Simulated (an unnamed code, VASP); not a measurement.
## Cross-check of BP between VASP and the unnamed code

One calculation is typed for both programs; each brings its own data sets. How far apart do they land? The cell is taken from a series of runs on this material, whose earlier steps may have relaxed, scaled, displaced or heated it; both programs get it as it stands.

Program: the unnamed code. Level of theory: plane waves, with VASP 6.6.1 beside it; LDA. Results are calculated unless marked as measured.

## Step 1: The starting structure

It takes space group P6_3mc (No. 186, hexagonal). Conventional cell: a = 3.157 Å, b = 3.157 Å, c = 5.239 Å, α = 90.00°, β = 90.00°, γ = 120.00°. Nearest to B lie 4 P at 1.94 to 1.96 Å. Nearest to P lie 4 B at 1.94 to 1.96 Å. Farther neighbours are not listed.

## Step 2: unnamed code: zone-centre phonons, LDA

The unnamed code runs on its default PAW (the set named soft_2) files.

Second derivatives magnify differences that forces hide, and they need a tight electronic threshold.

The input, input.yaml:

```yaml
crystal:
  lattice:
    - [3.1572163021, 0.0, 0.0]
    - [-1.5786081511, 2.7342295229, 0.0]
    - [0.0, 0.0, 5.238578734]
  atoms:
    - { symbol: B, position: [0.6666666667, 0.3333333333, 0.5004594151] }
    - { symbol: B, position: [0.3333333333, 0.6666666667, 0.0004594151] }
    - { symbol: P, position: [0.6666666667, 0.3333333333, 0.8745405849] }
    - { symbol: P, position: [0.3333333333, 0.6666666667, 0.3745405849] }
kpoints:
  mp_grid: { grid: [9, 9, 4] }
hamiltonian:
  xc: lda
scf:
  occupations: { method: fixed }
output:
  eigenvalues: true
phonons:
  method: dfpt
  dielectric: true
  rigid_motions: translations
```

On the command line:

```console
> dft run input.yaml --threads 4 --pin off --max-ram 8192MiB --backend cpu --events-out ev --progress --plain --runs-dir out
```

Numbers of over 12 decimals in the logs are rounded to 6 here.

What it wrote:

```text
Engine: dft, aarch64-unknown-linux-gnu
Pseudopotentials: kind: paw
Pseudopotential: B, paw, valence charge 3, recommended cutoff 420 eV (normal), B.paw
Pseudopotential: P, paw, valence charge 5, recommended cutoff 420 eV (normal), P.paw
Functional definition: SPW92
  exchange = slater_x
  correlation = pw_c
Crystal: 4 atoms, lattice volume = 45.222 Å³
Basis set: ecut = 420 eV, 881 PW (Γ), exchange–correlation on 48×48×72 points (8 copies of the dense FFT grid, shifted against one another)
Bands: 12, of which v1, the nominal top of the filled ones, is band 8 counted from 1 (7 counted from 0)
Symmetry: 12 space group operations
k-points: 95 of 324 (irreducible under 2 space group operations, time reversal used)
Non-local potential: B, projectors of the file, l = 0: 2, l = 1: 2, l = 2: 1
Non-local potential: P, projectors of the file, l = 0: 2, l = 1: 2, l = 2: 2
PAW form: soft (Blöchl's): semilocal exchange-correlation on the pseudo side does not see the compensation charge
PAW frozen core: B, regenerated for the run's functional, and the local potential with it (the file was generated under x = pbe(κ = 0.804, μ = 0.219515), c = pbe(β = 0.066725))
PAW frozen core: P, regenerated for the run's functional, and the local potential with it (the file was generated under x = pbe(κ = 0.804, μ = 0.219515), c = pbe(β = 0.066725))
PAW one-centre angular grid: B, 110 points (default); XC on 64 Gauss nodes
PAW one-centre angular grid: P, 110 points (default); XC on 64 Gauss nodes
Initial density: superposition of atomic densities (neutral atoms: chi_scale 0, normalization atom), corrected by the library's trained network
Initial wavefunctions: pseudopotential atomic-orbital guess
Functional: x = slater, c = lda
SCF iter   1: F=—  HF=-1753.238149 eV  |F-HF|=—  |Δ(HF+E_count)|=         —  Δρ=5.09e-3  dr2=8.19e-3  ethr=1.77e-3  ⟨swp⟩=4.7  Hψ=6622  notcnv=0  defer=183
preconditioner: auto → none  [insulator: Δε(μ)=0.775 eV  Ē_g=10.815 eV  n_scr=2 (ndim 8)  ℏωp=22.1 eV  f_vac=0.000  ε∞_Penn≈5.2]
SCF iter   2: F=—  HF=-1753.236653 eV  |F-HF|=—  |Δ(HF+E_count)|=   1.50e-3  Δρ=2.23e-3  dr2=1.16e-3  ethr=5.12e-5  ⟨swp⟩=3.0  Hψ=2809  notcnv=0  defer=188
SCF iter   3: F=—  HF=-1753.236413 eV  |F-HF|=—  |Δ(HF+E_count)|=   2.40e-4  Δρ=9.28e-4  dr2=1.87e-4  ethr=7.25e-6  ⟨swp⟩=2.8  Hψ=1954  notcnv=0  defer=188
SCF iter   4: F=—  HF=-1753.236382 eV  |F-HF|=—  |Δ(HF+E_count)|=   3.15e-5  Δρ=6.03e-5  dr2=1.57e-6  ethr=1.17e-6  ⟨swp⟩=1.0  Hψ=1140  notcnv=0  defer=176
SCF iter   5: F=—  HF=-1753.236383 eV  |F-HF|=—  |Δ(HF+E_count)|=   1.56e-6  Δρ=1.41e-5  dr2=3.57e-8  ethr=9.82e-9  ⟨swp⟩=2.1  Hψ=1898  notcnv=0  defer=166
SCF iter   6: F=—  HF=-1753.236383 eV  |F-HF|=—  |Δ(HF+E_count)|=   4.00e-9  Δρ=2.60e-6  dr2=2.91e-9  ethr=2.23e-10  ⟨swp⟩=2.1  Hψ=1911  notcnv=0  defer=166
SCF iter   7: F=-1753.236383 eV  HF=-1753.236383 eV  |F-HF|=2.21e-11  |Δ(HF+E_count)|=  9.24e-10  Δρ=2.81e-7  dr2=3.45e-11  ethr=1.00e-12  ⟨swp⟩=8.8  Hψ=9043  notcnv=0
SCF 1 converged in 7 iterations: F = -1753.236383 eV  dr2 = 3.45e-11
  greatest PAW one-centre occupation: 0.772 electrons in one spin orbital (limit 2), on the P atom at site 3 (counted from 0), in its partial waves of l = 0
NSCF: frozen V_eff on 4 k-points
DFPT response loops at Γ: preconditioner auto → Resta (q_TF=auto, 2.294 Å⁻¹)  ε∞=8.8 (no band partly filled); β = 1.00, the filter's whole step (`scf.mixing.beta` (0.50) is not read by the response loops at its default; to damp them type it under 1.00, their step now; it binds the ground state too); Broyden in place of MSR1
── the response to a field inside a basis, on 12×12×6 k-points: an SCF that follows is theirs, and a resumed run solves both again ──
Bands: 9, of which v1, the nominal top of the filled ones, is band 8 counted from 1 (7 counted from 0)
k-points: 126 of 864 (irreducible under 4 space group operations, time reversal used)
Initial density: handed on by an earlier stage of this run
Initial wavefunctions: pseudopotential atomic-orbital guess (no wavefunctions were taken with the density)
Eigensolver: Dense (126 Hₖ)
SCF iter   1: F=—  HF=-1753.237188 eV  |F-HF|=—  |Δ(HF+E_count)|=         —  Δρ=1.60e-4  dr2=1.94e-6  ethr=1.00e-1
preconditioner: auto → none  [insulator: Δε(μ)=1.139 eV  Ē_g=9.299 eV  n_scr=2 (ndim 8)  ℏωp=22.1 eV  f_vac=0.000  ε∞_Penn≈6.6]
SCF iter   2: F=—  HF=-1753.237189 eV  |F-HF|=—  |Δ(HF+E_count)|=   1.35e-6  Δρ=8.07e-5  dr2=4.79e-7  ethr=1.21e-8
SCF iter   3: F=-1753.237189 eV  HF=-1753.237189 eV  |F-HF|=6.73e-9  |Δ(HF+E_count)|=   4.79e-7  Δρ=4.09e-6  dr2=8.89e-9  ethr=2.99e-9
SCF 1 converged in 3 iterations: F = -1753.237189 eV  dr2 = 8.89e-9
DFPT response loops at Γ: preconditioner auto → Resta (q_TF=auto, 2.294 Å⁻¹)  ε∞=7.3 (no band partly filled); β = 1.00, the filter's whole step (`scf.mixing.beta` (0.50) is not read by the response loops at its default; to damp them type it under 1.00, their step now; it binds the ground state too); Broyden in place of MSR1
WARN: field response: ε∞ stands inside a basis, on 12×12×6 points; the force constants stand on the 9×9×4 k-mesh, whose period is 9.39 times the interband length at k = (0.0000, 0.0000, 0.0000), direct gap 2.729 eV, under 14: take them and everything formed from them as unconverged, and compare with a denser kpoints.mp_grid
SCF converged after 7 iterations
Free energy (F): -1753.236383 eV
Harris-Foulkes:  -1753.236383 eV  (|F-HF|=2.21e-11)
Internal energy: -1753.236383 eV  (E = F + TS)
E sigma→0 (E₀):  -1753.236383 eV
Fermi energy:    9.824889 eV
--- Per-component energies (eV) ---
  E_band       = 46.655450
  E_kinetic    = 247.396031
  E_local      = -136.929522  (includes V_loc(G=0)·N_el)
  E_nonlocal   = 94.235338
  E_hartree    = 33.794709
  E_xc         = -189.963101
  E_vxc        = -202.577111  (∫ρ·V_xc dr)
  E_paw        = -1225.541130  (= ΣΔE_a)
  E_vpaw       = -23.058701  (= ΣTr[D̂ρ^β])
  E_aug_tail   = -0.000000  (compensation charges beyond the density's cutoff)
  E_ewald      = -576.555080
  E_core_change = 0.326372  (= ΣΔE_core)
  E_smearing   = -0.000000  (= −TS)
  E_closure    = 0.000000  (closes the sum)
  Σ components = -1753.236383   (vs F -1753.236383, Δ=0.00e0)
--- Band table (eV; the first three rows and the last of 95) ---
  k-point 0: bands = [... 4 lower, 7.6614, 9.3620, 9.8249, 9.8249, 12.5543, 12.5543, 13.0280, 13.1797]
  k-point 1: bands = [... 4 lower, 7.8842, 7.8842, 9.3418, 9.3418, 13.0131, 13.0131, 13.3078, 13.6087]
  k-point 2: bands = [... 4 lower, 8.5072, 8.5072, 8.5072, 8.5072, 13.6012, 13.6012, 13.9754, 13.9754]
  k-point 94: bands = [... 4 lower, 4.6559, 4.6559, 6.3454, 6.3454, 13.2904, 13.2904, 15.3219, 15.3219]
--- Phonons (Γ-DFPT): 4 representative perturbations + reference, on 95 of 324 k-points (Σ response iterations 12) ---
  k mesh reduced under 2 symmetry operations, with k and −k counted as one. Each operation leaves every solved perturbation unchanged. A smaller set is not considered because the run solves the response to a homogeneous field
  ASR residual: 1.485e-4 → 0.000e0 eV/Å²; symmetrization residual: 5.318e-7 eV/Å²
  ASR residual per site (eV/Å²): 1.48e-4 1.48e-4 4.72e-5 4.72e-5
  Γ frequencies (cm⁻¹): 0.00 0.00 0.00 213.01 213.01 520.05 775.84 780.98 780.98 808.41 818.53 818.53
  ε∞ (high-frequency dielectric tensor):
        8.976525    -0.000000    -0.000000
        0.000000     8.976525    -0.000000
       -0.000000    -0.000000     9.464400
  ε⁰ (static dielectric tensor: ions relaxed, cell fixed):
        9.155540    -0.000000    -0.000000
        0.000000     9.155540    -0.000000
       -0.000000    -0.000000     9.651646
  ε⁰ − ε∞ (ionic part):
        0.179015     0.000000     0.000000
        0.000000     0.179015     0.000000
        0.000000     0.000000     0.187245
  softest optical mode at Γ: 213.01 cm⁻¹; the repairs (sum rule, projections) moved no ω² at Γ by more than (1.97 cm⁻¹)²
  Born effective charges Z* (e; rows j = field, columns β = displacement):
    site 0:
        -0.66456   -0.00000    0.00000
        -0.00000   -0.66456    0.00000
         0.00000    0.00000   -0.67126
    site 1:
        -0.66456   -0.00000    0.00000
        -0.00000   -0.66456    0.00000
         0.00000    0.00000   -0.67126
    site 2:
         0.66456    0.00000    0.00000
         0.00000    0.66456   -0.00000
        -0.00000   -0.00000    0.67126
    site 3:
         0.66456   -0.00000   -0.00000
         0.00000    0.66456   -0.00000
        -0.00000   -0.00000    0.67126
  Z* charge neutrality: 2.556e-3 e pre-enforcement
  solved inside a basis spanned on kpoints, on 12×12×6 k-points, its susceptibility summed on 14×14×8: ε∞ is read to err by 3.1e-2, Z* by 6.4e-3 e (field_mesh: kpoints solves on kpoints); Z* is corrected for what the basis lacks
  optical modes at Γ without the LO–TO term, one row a degenerate level:
      ω (cm⁻¹)  modes    IR ((D/Å)²/amu)
        213.01      2             0.0000
        520.05      1             0.0000
        775.84      1             0.0000
[...]
optical modes at Γ + LO–TO along q̂ = [1.0000, 0.0000, 0.0000]:
      ω (cm⁻¹)  modes    IR ((D/Å)²/amu)
[...]
optical modes at Γ + LO–TO along q̂ = [0.0000, 1.0000, 0.0000]:
      ω (cm⁻¹)  modes    IR ((D/Å)²/amu)
[...]
818.53      1             2.5430
        826.65      1             2.5430
  optical modes at Γ + LO–TO along q̂ = [0.0000, 0.0000, 1.0000]:
      ω (cm⁻¹)  modes    IR ((D/Å)²/amu)
        213.01      2             0.0000
        520.05      1             0.0000
        775.84      1             0.0000
        780.98      2             0.0000
        816.37      1             2.5946
        818.53      2             5.0860
```

The job ended after 20 s (4 threads of Arm Neoverse V2, shared host; peak memory 0.57 GiB).

The column dr2 measures how far the density is from self-consistency, as an energy; F and HF (Harris–Foulkes) agree once it is small.

[end of part 1 of 3]

[Lines on the potential files, build, host, timing and source positions are cut from VASP's logs without a mark.]

[Logs are printed without paths, hosts, clocks, repeated set-up lines and the standing remarks that a program may print on its own settings, such as how far it seeks lower states.]

[Hosts, paths, dates, database ids (printed as entryN), source tags and the programs' standing remarks are cut or masked in the printed files.]

[VASP runs that did not converge can be left out without a line of their own.]
